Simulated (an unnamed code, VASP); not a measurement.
# ZnSnP2: VASP beside the unnamed code, part 2 of 2

Wanted: the spread between two codes on one cell, functional and k mesh. The cell is taken from a series of runs on this material, whose earlier steps may have relaxed, scaled, displaced or heated it; both programs get it as it stands.

VASP 6.6.1 and the unnamed code.

So far: Set-up; the unnamed code: relaxation of cell and atoms, r2SCAN.

### Step 3. VASP: relaxation of cell and atoms, r2SCAN

Level of this step: r2SCAN; plane waves and PAW (Zn, Sn_d, P) (VASP).

The same cell, functional, mesh and smearing now go to VASP, with its own data sets.

Lines of VASP's logs that name or quote its potential files are left out.

File INCAR:

```
SYSTEM = ZnSnP2
PREC = Accurate
ENCUT = 550
EDIFF = 1E-07
NELM = 120
ISMEAR = 0
SIGMA = 0.02
LREAL = .FALSE.
ALGO = Normal
METAGGA = R2SCAN
LASPH = .TRUE.
NBANDS = 44
LORBIT = 11
LWAVE = .FALSE.
LCHARG = .FALSE.
ISIF = 3
IBRION = 2
NSW = 80
EDIFFG = -0.005
GGA_COMPAT = .FALSE.
NELMIN = 4
EFERMI = MIDGAP
LMIXTAU = .TRUE.
KPAR = 2
```

File POSCAR:

```
ZnSnP2
1.0
   -2.8237510000      2.8237510000      5.6621700000
    2.8237510000     -2.8237510000      5.6621700000
    2.8237510000      2.8237510000     -5.6621700000
Zn Sn P
2 2 4
Direct
    0.7500000000      0.2500000000      0.5000000000
    0.0000000000      0.0000000000      0.0000000000
    0.2500000000      0.7500000000      0.5000000000
    0.5000000000      0.5000000000      0.0000000000
    0.3749998673      0.3536229825      0.4786229381
    0.6463769292      0.1250000444      0.0213770619
    0.1036230708      0.6249999556      0.9786229381
    0.8749998673      0.8963769292      0.5213768849
```

File KPOINTS:

```
Automatic mesh
0
Gamma
6 6 6
0 0 0
```

PAW data sets: Zn, Sn_d and P (PBE family, release 64).

Started as:

```console
> mpirun -np 2 vasp_std
```

Numbers of over 12 decimals in the logs are rounded to 6 here.

The program printed:

```text
[banner, memory and clock lines left out]
running    2 mpi-ranks, on    1 nodes
 distrk:  each k-point on    1 cores,    2 groups
 distr:  one band on    1 cores,    1 groups

 POSCAR found type information on POSCAR ZnSnP
 POSCAR found :  3 types and       8 ions
|                                                                             |
|               ----> ADVICE to this user running VASP <----                  |
|                                                                             |
|     You enforced a specific xc type in the INCAR file but a different       |
|     [... a line on the potential file left out ...]
|     I HOPE YOU KNOW WHAT YOU ARE DOING!                                     |
|                                                                             |

 LDA part: xc-table for (None), standard interpolation
 POSCAR, INCAR and KPOINTS ok, starting setup
 FFT: planning ... GRIDC
 FFT: planning ... GRID_SOFT
 FFT: planning ... GRID
 WAVECAR not read
 entering main loop
       N       E                     dE             d eps       ncg     rms          rms(c)
DAV:   1     0.611851388496E+03    0.61185E+03   -0.35418E+04  2656   0.219E+03
DAV:   2    -0.764185233007E+01   -0.61949E+03   -0.60561E+03  2640   0.564E+02
DAV:   3    -0.111190457008E+03   -0.10355E+03   -0.10075E+03  2900   0.196E+02
DAV:   4    -0.117052474686E+03   -0.58620E+01   -0.58308E+01  3228   0.473E+01
DAV:   5    -0.117194043850E+03   -0.14157E+00   -0.14141E+00  3360   0.792E+00    0.118E+01
DAV:   6    -0.108655305097E+03    0.85387E+01   -0.64985E+00  3104   0.433E+01    0.877E+00
DAV:   7    -0.104131269541E+03    0.45240E+01   -0.23093E+00  2964   0.146E+01    0.436E+00
DAV:   8    -0.105232721754E+03   -0.11015E+01   -0.15506E+00  2780   0.628E+00    0.147E+00
DAV:   9    -0.105019969878E+03    0.21275E+00   -0.71663E-01  2732   0.548E+00    0.118E+00
DAV:  10    -0.105323654130E+03   -0.30368E+00   -0.35892E-01  2692   0.333E+00    0.271E-01
DAV:  11    -0.105382438094E+03   -0.58784E-01   -0.47572E-02  2796   0.126E+00    0.983E-02
DAV:  12    -0.105382624283E+03   -0.18619E-03   -0.24044E-03  3200   0.338E-01    0.113E-01
DAV:  13    -0.105382456445E+03    0.16784E-03   -0.11278E-03  2824   0.235E-01    0.590E-02
DAV:  14    -0.105382115526E+03    0.34092E-03   -0.11880E-03  2744   0.282E-01    0.467E-02
DAV:  15    -0.105383082663E+03   -0.96714E-03   -0.88581E-04  2768   0.208E-01    0.519E-03
DAV:  16    -0.105383088294E+03   -0.56310E-05   -0.75188E-05  2908   0.560E-02    0.791E-03
DAV:  17    -0.105383082885E+03    0.54095E-05   -0.29763E-06  3424   0.123E-02    0.741E-03
DAV:  18    -0.105383086850E+03   -0.39657E-05   -0.28319E-05  2784   0.337E-02    0.443E-03
DAV:  19    -0.105383097678E+03   -0.10827E-04   -0.70242E-06  2772   0.197E-02    0.281E-03
DAV:  20    -0.105383097117E+03    0.56092E-06   -0.50218E-07  2668   0.966E-03    0.110E-03
DAV:  21    -0.105383097139E+03   -0.21942E-07   -0.25597E-08  1588   0.125E-03
   1 F= -.10538310E+03 E0= -.10538310E+03  d E =-.105383E+03
 curvature:   0.00 expect dE= 0.000E+00 dE for cont linesearch  0.000E+00
 trial: gam= 0.00000 g(F)=  0.919E-05 g(S)=  0.396E-05 ort = 0.000E+00 (trialstep = 0.100E+01)
 search vector abs. value=  0.132E-04
 bond charge predicted
       N       E                     dE             d eps       ncg     rms          rms(c)
DAV:   1    -0.105383112139E+03   -0.15022E-04   -0.50232E-04  2972   0.161E-01    0.247E-02
DAV:   2    -0.105383107237E+03    0.49019E-05   -0.49642E-05  3236   0.856E-02    0.118E-02
DAV:   3    -0.105383108887E+03   -0.16497E-05   -0.49941E-06  3348   0.228E-02    0.555E-03
DAV:   4    -0.105383109406E+03   -0.51908E-06   -0.14353E-06  3336   0.964E-03    0.106E-03
DAV:   5    -0.105383109711E+03   -0.30510E-06   -0.54644E-07  2792   0.569E-03    0.475E-04
DAV:   6    -0.105383109657E+03    0.54408E-07   -0.98206E-08  1656   0.227E-03
   2 F= -.10538311E+03 E0= -.10538311E+03  d E =-.125180E-04
 trial-energy change:   -0.000013  1 .order   -0.000009   -0.000013   -0.000005
 step:   1.1552(harm=  1.6089)  dis= 0.00038  next Energy=  -105.383110 (dE=-0.129E-04)
 reached required accuracy - stopping structural energy minimisation
```

Parts of OUTCAR (step 3):

```text
ion  position               nearest neighbor table
   1  0.750  0.250  0.500-   6 2.38   7 2.38   8 2.38   5 2.38
   2  0.000  0.000  0.000-   5 2.38   8 2.38   7 2.38   6 2.38
   3  0.250  0.750  0.500-   6 2.52   5 2.52   7 2.52   8 2.52
   4  0.500  0.500  0.000-   7 2.52   8 2.52   5 2.52   6 2.52
   5  0.375  0.354  0.479-   2 2.38   1 2.38   4 2.52   3 2.52
   6  0.646  0.125  0.021-   1 2.38   2 2.38   3 2.52   4 2.52
   7  0.104  0.625  0.979-   2 2.38   1 2.38   4 2.52   3 2.52
   8  0.875  0.896  0.521-   2 2.38   1 2.38   4 2.52   3 2.52

  LATTYP: Found a body centered tetragonal cell.
 ALAT       =     5.6475020000
 C/A-ratio  =     2.0051945090

 Subroutine GETGRP returns: Found  8 space group operations
 (whereof  4 operations were pure point group operations)

The static configuration has the point symmetry S_4 .
 The point group associated with its full space group is D_2d.

 Found     30 irreducible k-points:

   k-points           NKPTS =     30   k-points in BZ     NKDIM =     30   number of bands    NBANDS=     44

   dimension x,y,z NGX =    54 NGY =   54 NGZ =   54
   dimension x,y,z NGXF=   108 NGYF=  108 NGZF=  108

   ENCUT  =  550.0 eV  40.42 Ry    6.36 a.u.  13.25 13.25 13.25*2*pi/ulx,y,z

   NELECT =      72.0000    total number of electrons

 k-points in reciprocal lattice and weights: Automatic mesh
   0.00000000  0.00000000  0.00000000       0.005
   0.16666667 -0.00000000  0.00000000       0.037
   0.33333333  0.00000000  0.00000000       0.037
   0.50000000 -0.00000000  0.00000000       0.019
   0.16666667  0.16666667  0.00000000       0.037
   0.33333333  0.16666667  0.00000000       0.074
   0.50000000  0.16666667  0.00000000       0.074
  -0.33333333  0.16666667  0.00000000       0.074
  -0.16666667  0.16666667  0.00000000       0.019
[...]
-0.33333333 -0.33333333  0.33333333       0.009
   0.50000000  0.50000000  0.50000000       0.005

 average (electrostatic) potential at core
       1 -39.8589       2 -39.8589       3-108.0550       4-108.0550       5 -86.5760
       6 -86.5760       7 -86.5760       8 -86.5760

 E-fermi :   5.1515

 k-point     1 :       0.0000    0.0000    0.0000
  band No.  band energies     occupation
    ...
     32       1.9266      2.00000
     33       1.9266      2.00000
     34       4.5110      2.00000
     35       4.5186      2.00000
     36       4.5186      2.00000
     37       5.7843      0.00000
     38       6.1663      0.00000
     39       6.4222      0.00000
     40       8.1662      0.00000
     41       8.1662      0.00000
    ...

 k-point     2 :       0.1667   -0.0000    0.0000
  band No.  band energies     occupation
    ...
     32       1.9143      2.00000
     33       2.0354      2.00000
     34       3.3952      2.00000
     35       4.1144      2.00000
     36       4.3416      2.00000
     37       6.5578      0.00000
     38       6.6498      0.00000
     39       6.8618      0.00000
     40       7.8430      0.00000
     41       7.9599      0.00000
    ...

 k-point     3 :       0.3333    0.0000    0.0000
  band No.  band energies     occupation
    ...
     32       1.8068      2.00000
     33       2.3866      2.00000
     34       2.6405      2.00000
     35       3.2565      2.00000
     36       3.9179      2.00000
     37       6.8626      0.00000
     38       7.2517      0.00000
     39       7.6614      0.00000
     40       7.8935      0.00000
     41       8.1051      0.00000
    ...

  Total       -0.0050208     -0.0050208     -0.0196912      0.0000000      0.0000000      0.0000000
  in kB       -0.0445406     -0.0445406     -0.1746834      0.0000000      0.0000000      0.0000000
  external PRESSURE =      -0.0879215 kB  Pullay stress =       0.0000000 kB

  energy-cutoff  :      550.00
  volume of cell :      180.61
      direct lattice vectors                 reciprocal lattice vectors
    -2.823997011  2.823997011  5.661641303     0.000000000  0.177054012  0.088313613
     2.823997011 -2.823997011  5.661641303     0.177054012  0.000000000  0.088313613
     2.823997011  2.823997011 -5.661641303     0.177054012  0.177054012  0.000000000

 POSITION                                       TOTAL-FORCE (eV/Angst)
 -----------------------------------------------------------------------------------
     -0.00000      2.82400      2.83082        -0.000000     -0.000000      0.000000
      2.82400      2.82400      5.66164        -0.000000      0.000000      0.000000
      2.82400     -0.00000      2.83082        -0.000000      0.000000      0.000000
      2.82400      2.82400      0.00000        -0.000000     -0.000000      0.000000
      1.29093      1.41200      1.41541        -0.003015     -0.000000      0.000000
     -1.41200      1.53307      4.24623        -0.000000      0.003015     -0.000000
      4.23600      1.29093     -1.41541        -0.000000     -0.003015      0.000000
      1.53307      1.41200      7.07705         0.003015      0.000000     -0.000000
 -----------------------------------------------------------------------------------
    total drift:                                0.000034      0.000171      0.000140

  FREE ENERGIE OF THE ION-ELECTRON SYSTEM (eV)
  ---------------------------------------------------
  free  energy   TOTEN  =      -105.3831096565 eV

  energy  without entropy=     -105.3831096565  energy(sigma->0) =     -105.38310966

 reached required accuracy - stopping structural energy minimisation

 total charge
# of ion       s       p       d       tot
------------------------------------------
    1        0.558   0.539   9.765  10.861
    2        0.558   0.539   9.765  10.861
    3        1.075   1.245  10.052  12.372
    4        1.075   1.245  10.052  12.372
    5        1.026   1.495   0.000   2.521
    6        1.026   1.495   0.000   2.521
    7        1.026   1.495   0.000   2.521
    8        1.026   1.495   0.000   2.521
--------------------------------------------------
tot          7.371   9.548  39.634  56.552

[... 3 further parts left out ...]
```

The run keeps the 8 symmetry operations of its start, so it cannot find a distortion of lower symmetry.

### Step 4. Differences

Known differences besides the potentials themselves: VASP keeps PBE cores, the unnamed code makes them for the functional; the cutoff is 500 eV in the unnamed code and 550 eV in VASP; the unnamed code adds a Pulay correction to the stress that steers its cell, VASP none. Total energies have different zeros and are not compared.

Both answers:

| quantity | unnamed code | VASP | difference |
| --- | --- | --- | --- |
| volume (Å³) | 180.81 | 180.61 | +0.11 % |
| edge a after relaxation, in the typed setting (Å) | 6.931 | 6.928 | +0.03 % |

### Step 5. Summary of results

| Property | Result |
| --- | --- |
| difference in volume (relaxation of cell and atoms, r2SCAN) | 0.11 % |

**Reading.** The difference in volume is 0.11 % (relaxation of cell and atoms, r2SCAN), within the 1.2 % picked in this series as the mark of a large difference, as far as the stopping tolerances let one tell. 3 further pairs of this series are not shown here. How closely two codes agree says nothing of how well the functional describes the real material.

[Lines on the potential files, build, host, timing and source positions are cut from VASP's logs without a mark.]

[Logs are printed without paths, hosts, clocks, repeated set-up lines and the standing remarks that a program may print on its own settings, such as how far it seeks lower states.]

[Hosts, paths, dates, database ids (printed as entryN), source tags and the programs' standing remarks are cut or masked in the printed files.]

[VASP runs that did not converge can be left out without a line of their own.]
